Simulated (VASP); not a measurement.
# Rb3GaBr6 (Fm-3m) in VASP: notebook

Rb3GaBr6 is run at these levels: PBEsol; tasks: single point.

All numbers are computed with VASP 6.6.1; they aren't measurements. Logs are shortened: lines on timing, memory, paths and dates and some standing lists are left out, and cuts for length are marked.

### Step 1. The cell of the first run

The structure is cubic, space group Fm-3m (No. 225). The conventional cell has a = 11.160 Å, b = 11.160 Å, c = 11.160 Å, α = 90.00°, β = 90.00°, γ = 90.00°. Rb (site symmetry -43m) has 12 Br at 3.95 Å and 4 Rb at 4.83 Å and 4 Ga at 4.83 Å within 5.2 Å. Within 3.9 Å of Rb (site symmetry m-3m) lie 6 Br at 2.99 Å. Ga (site symmetry m-3m) has 6 Br at 2.59 Å within 3.4 Å. Br (site symmetry 4mm) has 1 Ga at 2.59 Å and 1 Rb at 2.99 Å within 3.4 Å.

### Step 2. Single point, PBEsol (strained)

The input, INCAR:

```
ALGO = Normal
EDIFF = 1E-7
ENCUT = 520
GGA = PS
ISIF = 2
ISMEAR = 0
LASPH = T
LCHARG = T
LELF = T
LREAL = F
LVHAR = T
LWAVE = F
NBANDS = 52
NELM = 100
PREC = Accurate
SIGMA = 0.02
```

The input, KPOINTS:

```
k-points
0
Gamma
  4 4 4
```

The input, POSCAR:

```
Rb3GaBr6
1.0
    0.0000000000      5.5801713542      5.5801713542
    5.5801713542      0.0000000000      5.5801713542
    5.5801713542      5.5801713542      0.0000000000
Rb Ga Br
3 1 6
Direct
    0.7500000000      0.7500000000      0.7500000000
    0.2500000000      0.2500000000      0.2500000000
    0.5000000000      0.5000000000      0.5000000000
    0.0000000000      0.0000000000      0.0000000000
    0.7678876243      0.2321123757      0.2321123757
    0.2321123757      0.2321123757      0.7678876243
    0.2321123757      0.7678876243      0.7678876243
    0.2321123757      0.7678876243      0.2321123757
    0.7678876243      0.2321123757      0.7678876243
    0.7678876243      0.7678876243      0.2321123757
```

Potentials or basis: VASP PAW PBE potentials, release 64 (Rb_sv, Ga_d, Br).

Run with:

```console
> cat potpaw_PBE.64/Rb_sv/POTCAR potpaw_PBE.64/Ga_d/POTCAR potpaw_PBE.64/Br/POTCAR > POTCAR
> mpirun -np 1 vasp_std > vasp.out
```

OUTCAR:

```text
EDIFF = 1E-7
   ENCUT = 520
   GGA = PS
   ISIF = 2
   ISMEAR = 0
   LASPH = T
   LREAL = F
   NELM = 100
   PREC = Accurate

 ion  position               nearest neighbor table
   1  0.750  0.750  0.750-   7 3.95   9 3.95  10 3.95   5 3.95   8 3.95  10 3.95   5 3.95   6 3.95
                             9 3.95   6 3.95   7 3.95   8 3.95   3 4.83   3 4.83   3 4.83   3 4.83
   2  0.250  0.250  0.250-   5 3.95   9 3.95  10 3.95   7 3.95   8 3.95  10 3.95   6 3.95   7 3.95
                             9 3.95   5 3.95   6 3.95   8 3.95   3 4.83   3 4.83   3 4.83   3 4.83
   3  0.500  0.500  0.500-   5 2.99   6 2.99   7 2.99   8 2.99   9 2.99  10 2.99   2 4.83   2 4.83
                             2 4.83   1 4.83   1 4.83   1 4.83   2 4.83   1 4.83
   4  0.000  0.000  0.000-   5 2.59   6 2.59   7 2.59   8 2.59   9 2.59  10 2.59
   5  0.768  0.232  0.232-   4 2.59   3 2.99   2 3.95   1 3.95   1 3.95   2 3.95
   6  0.232  0.232  0.768-   4 2.59   3 2.99   2 3.95   1 3.95   1 3.95   2 3.95
   7  0.232  0.768  0.768-   4 2.59   3 2.99   1 3.95   1 3.95   2 3.95   2 3.95
   8  0.232  0.768  0.232-   4 2.59   3 2.99   2 3.95   1 3.95   1 3.95   2 3.95
   9  0.768  0.232  0.768-   4 2.59   3 2.99   1 3.95   1 3.95   2 3.95   2 3.95
  10  0.768  0.768  0.232-   4 2.59   3 2.99   1 3.95   1 3.95   2 3.95   2 3.95

  LATTYP: Found a face centered cubic cell.
 ALAT       =    11.1603427084

  Lattice vectors:

 A1 = (   0.0000000000,   5.5801713542,   5.5801713542)
 A2 = (   5.5801713542,   0.0000000000,   5.5801713542)
 A3 = (   5.5801713542,   5.5801713542,   0.0000000000)

Analysis of symmetry for initial positions (statically):
=====================================================================
 Subroutine PRICEL returns:
 Original cell was already a primitive cell.

 Routine SETGRP: Setting up the symmetry group for a
 face centered cubic supercell.

 Subroutine GETGRP returns: Found 48 space group operations
 (whereof 48 operations were pure point group operations)
 out of a pool of 48 trial point group operations.

The static configuration has the point symmetry O_h .

Analysis of symmetry for dynamics (positions and initial velocities):
=====================================================================
 Subroutine PRICEL returns:
 Original cell was already a primitive cell.

 Routine SETGRP: Setting up the symmetry group for a
 face centered cubic supercell.

 Subroutine GETGRP returns: Found 48 space group operations
 (whereof 48 operations were pure point group operations)
 out of a pool of 48 trial point group operations.

The dynamic configuration has the point symmetry O_h .

 Subroutine INISYM returns: Found 48 space group operations
 (whereof 48 operations are pure point group operations),
 and found     1 'primitive' translations

----------------------------------------------------------------------------------------

                                     Primitive cell

  volume of cell :     347.5142

  direct lattice vectors                    reciprocal lattice vectors
     0.000000000  5.580171354  5.580171354    -0.089602983  0.089602983  0.089602983
     5.580171354  0.000000000  5.580171354     0.089602983 -0.089602983  0.089602983
     5.580171354  5.580171354  0.000000000     0.089602983  0.089602983 -0.089602983

  length of vectors
     7.891554009  7.891554009  7.891554009     0.155196919  0.155196919  0.155196919

  position of ions in fractional coordinates (direct lattice)
     0.750000000  0.750000000  0.750000000
     0.250000000  0.250000000  0.250000000
     0.500000000  0.500000000  0.500000000
     0.000000000  0.000000000  0.000000000
     0.767887624  0.232112376  0.232112376
     0.232112376  0.232112376  0.767887624
     0.232112376  0.767887624  0.767887624
     0.232112376  0.767887624  0.232112376
     0.767887624  0.232112376  0.767887624
     0.767887624  0.767887624  0.232112376

  ion indices of the primitive-cell ions
   primitive index   ion index
                 1           1
                 2           2
                 3           3
                 4           4
                 5           5
                 6           6
                 7           7
                 8           8
                 9           9
                10          10

----------------------------------------------------------------------------------------

 KPOINTS: k-points

Automatic generation of k-mesh.
 Grid dimensions read from file:
 generate k-points for:    4    4    4

 Generating k-lattice:

  Cartesian coordinates                     Fractional coordinates (reciprocal lattice)
    -0.022400746  0.022400746  0.022400746     0.250000000  0.000000000  0.000000000
     0.022400746 -0.022400746  0.022400746     0.000000000  0.250000000  0.000000000
     0.022400746  0.022400746 -0.022400746     0.000000000  0.000000000  0.250000000

  Length of vectors
     0.038799230  0.038799230  0.038799230

  Shift w.r.t. Gamma in fractional coordinates (k-lattice)
     0.000000000  0.000000000  0.000000000

 Subroutine IBZKPT returns following result:
 ===========================================

 Found      8 irreducible k-points:

 Following reciprocal coordinates:
            Coordinates               Weight
  0.000000  0.000000  0.000000      1.000000
  0.250000  0.000000  0.000000      8.000000
  0.500000  0.000000  0.000000      4.000000
  0.250000  0.250000  0.000000      6.000000
  0.500000  0.250000  0.000000     24.000000
 -0.250000  0.250000  0.000000     12.000000
  0.500000  0.500000  0.000000      3.000000
 -0.250000  0.500000  0.250000      6.000000
   k-points           NKPTS =      8   k-points in BZ     NKDIM =      8   number of bands    NBANDS=     52
   number of dos      NEDOS =    301   number of ions     NIONS =     10
   total plane-waves  NPLWV = 216000
   dimension x,y,z NGX =    60 NGY =   60 NGZ =   60
   dimension x,y,z NGXF=   120 NGYF=  120 NGZF=  120
   ions per type =               3   1   6
   NGX,Y,Z   is equivalent  to a cutoff of  12.64, 12.64, 12.64 a.u.
   NGXF,Y,Z  is equivalent  to a cutoff of  25.28, 25.28, 25.28 a.u.
 SYSTEM =  unknown system
   PREC   = accura    normal or accurate (medium, high low for compatibility)
   ISTART =      0    job   : 0-new  1-cont  2-samecut
   ICHARG =      2    charge: 1-file 2-atom 10-const
   ISPIN  =      1    spin polarized calculation?
   LNONCOLLINEAR =      F non collinear calculations
   LSORBIT =      F    spin-orbit coupling
   LASPH  =      T    aspherical Exc in radial PAW
   ENCUT  =  520.0 eV  38.22 Ry    6.18 a.u.  14.67 14.67 14.67*2*pi/ulx,y,z
   NELM   =    100;   NELMIN=  2; NELMDL= -5     # of ELM steps
   EDIFF  = 0.1E-06   stopping-criterion for ELM
   LREAL  =      F    real-space projection
   EDIFFG = 0.1E-05   stopping-criterion for IOM
   NSW    =      0    number of steps for IOM
   IBRION =     -1    ionic relax: 0-MD 1-quasi-New 2-CG
   NFREE  =      0    steps in history (QN), initial steepest desc. (CG)
   ISIF   =      2    stress and relaxation
   ISYM   =      2    0-nonsym 1-usesym 2-fastsym
   POTIM  = 0.5000    time-step for ionic-motion
   TEBEG  =    0.0;   TEEND  =   0.0 temperature during run
   PSTRESS=    0.0 pullay stress
   NELECT =      82.0000    total number of electrons
   NUPDOWN=      -1.0000    fix difference up-down
   EMIN   =  10.00;   EMAX   =-10.00  energy-range for DOS
   EFERMI =   0.00;   METHOD = LEGACY
   ISMEAR =     0;   SIGMA  =   0.02  broadening in eV -4-tet -1-fermi 0-gaus
   EFERMI_NEDOS =   21; number of points for ismear=-14 and -15
   IALGO  =     38    algorithm
   IMIX   =      4    mixing-type and parameters
     AMIX     =   0.40;   BMIX     =  1.00
     AMIX_MAG =   1.60;   BMIX_MAG =  1.00
  volume/ion in A,a.u.               =      34.75       234.51
  Fermi-wavevector in a.u.,A,eV,Ry     =   1.011630  1.911704 13.924152  1.023396
  Thomas-Fermi vector in A             =   2.144692
   LORBIT       =      0    0 simple, 1 ext, 2 COOP (PROOUT), +10 PAW based schemes
   GGA     = PS    functional components
   LHFCALC =     F    Hartree Fock is set to
   AEXX    =    0.0000 exact exchange contribution
   IVDW    =     0    specifies the selected vdW correction
   LEPSILON=     F    determine dielectric tensor
   LRPA    =     F    only Hartree local field effects (RPA)
 non-spin polarized calculation
 Gauss-broadening in eV      SIGMA  =   0.02
  energy-cutoff  :      520.00
  volume of cell :      347.51
 maximum number of plane-waves:      9405
 NGX is ok and might be reduce to    60
   NGX = 29   NGY = 29   NGZ = 29

 number of electron      82.0000017 magnetization

 Free energy of the ion-electron system (eV)
  ---------------------------------------------------
  ext. energy  EPLUGINS =         0.00000000
  ---------------------------------------------------
  free energy    TOTEN  =       -30.36928020 eV

  energy without entropy =      -30.36928020  energy(sigma->0) =      -30.36928020

 E-fermi :  -0.4900     XC(G=0):  -7.9500

 val. band max:       -0.6761048177   @ k =   0.0000   0.0000   0.0000
 cond. band min:       1.3005729442   @ k =   0.0000   0.0000   0.0000
 fundamental gap:      1.9766777619
 Fermi energy:        -0.4899920032

 k-point     1 :       0.0000    0.0000    0.0000
  band No.  band energies     occupation
      1     -25.9177      2.00000
      2     -25.9167      2.00000
      3     -25.2035      2.00000
      4     -14.7833      2.00000
      5     -14.7833      2.00000
      6     -14.5458      2.00000
[... 44 lines left out ...]
     51       5.4971      0.00000
     52       5.4971      0.00000

 k-point     2 :       0.2500    0.0000    0.0000
  band No.  band energies     occupation
      1     -25.9176      2.00000
      2     -25.9168      2.00000
      3     -25.2035      2.00000
      4     -14.7873      2.00000
      5     -14.7873      2.00000
      6     -14.5458      2.00000
[... 322 lines left out ...]
 k-point     8 :      -0.2500    0.5000    0.2500
  band No.  band energies     occupation
      1     -25.9172      2.00000
      2     -25.9172      2.00000
      3     -25.2036      2.00000
      4     -14.7885      2.00000
      5     -14.7871      2.00000
      6     -14.5458      2.00000
[... 44 lines left out ...]
     51       6.7292      0.00000
     52       6.8288      0.00000

------------------------ aborting loop because EDIFF is reached ----------------------------------------

  FORCE on cell =-STRESS in cart. coord.  units (eV):
  Direction    XX          YY          ZZ          XY          YZ          ZX
  --------------------------------------------------------------------------------------
  -------------------------------------------------------------------------------------
  Total        0.2676849      0.2676849      0.2676849     -0.0000000     -0.0000000     -0.0000000
  in kB        1.2341325      1.2341325      1.2341325     -0.0000000     -0.0000000     -0.0000000
  external PRESSURE =       1.2341325 kB  Pullay stress =       0.0000000 kB

 VOLUME and BASIS-vectors are now :
 -----------------------------------------------------------------------------
  energy-cutoff  :      520.00
  volume of cell :      347.51
      direct lattice vectors                 reciprocal lattice vectors
     0.000000000  5.580171354  5.580171354    -0.089602983  0.089602983  0.089602983
     5.580171354  0.000000000  5.580171354     0.089602983 -0.089602983  0.089602983
     5.580171354  5.580171354  0.000000000     0.089602983  0.089602983 -0.089602983

 POSITION                                       TOTAL-FORCE (eV/Angst)
 -----------------------------------------------------------------------------------
      8.37026      8.37026      8.37026         0.000000      0.000000      0.000000
      2.79009      2.79009      2.79009        -0.000000      0.000000      0.000000
      5.58017      5.58017      5.58017         0.000000      0.000000      0.000000
      0.00000      0.00000      0.00000         0.000000      0.000000      0.000000
      2.59045      5.58017      5.58017        -0.872303      0.000000      0.000000
      5.58017      5.58017      2.59045         0.000000      0.000000     -0.872303
      8.56989      5.58017      5.58017         0.872303      0.000000      0.000000
      5.58017      2.59045      5.58017         0.000000     -0.872303      0.000000
      5.58017      8.56989      5.58017         0.000000      0.872303      0.000000
      5.58017      5.58017      8.56989         0.000000      0.000000      0.872303
 -----------------------------------------------------------------------------------
    total drift:                               -0.000000     -0.000000     -0.000000

  FREE ENERGIE OF THE ION-ELECTRON SYSTEM (eV)
  ---------------------------------------------------
  free  energy   TOTEN  =       -30.3692802021 eV

  energy  without entropy=      -30.3692802021  energy(sigma->0) =      -30.36928020
```

Run time: 5.2 min. Hardware: 1 thread of Intel Xeon Platinum 8488C (Sapphire Rapids), shared host; peak memory 0.57 GiB.

Results:

```
Free energy            : -30.3693 eV
Pressure               : 0.1 GPa
Largest force          : 0.872 eV/Å
Band gap on the k mesh : 1.98 eV
```

Forces in eV/Å, atoms in the order of the input:
```
Rb   0.000  0.000  0.000
Rb   0.000  0.000  0.000
Rb   0.000  0.000  0.000
Ga   0.000  0.000  0.000
Br  -0.872  0.000  0.000
Br   0.000  0.000 -0.872
Br   0.872  0.000  0.000
Br   0.000 -0.872  0.000
Br   0.000  0.872  0.000
Br   0.000  0.000  0.872
```

Levels at points of the mesh, in eV from the valence-band top:
```csv
k point,band 37,band 38,band 39,band 40,band 41,band 42,band 43,band 44,band 45,band 46
"(0.00, 0.00, 0.00)",-0.44,-0.44,0.00,0.00,0.00,1.98,4.20,5.50,5.95,5.95
"(0.50, 0.00, 0.00)",-0.50,-0.50,-0.24,-0.24,-0.22,2.89,5.32,5.50,5.89,6.30
"(0.50, 0.50, 0.00)",-0.68,-0.68,-0.54,-0.54,-0.02,2.40,5.98,6.24,6.43,6.80
```

Caveat: the cell differs from its parent crystal (strained); the PAW data sets were made with another functional, which shifts forces and pressure a little.

(Part 1 of 2 ends here.)
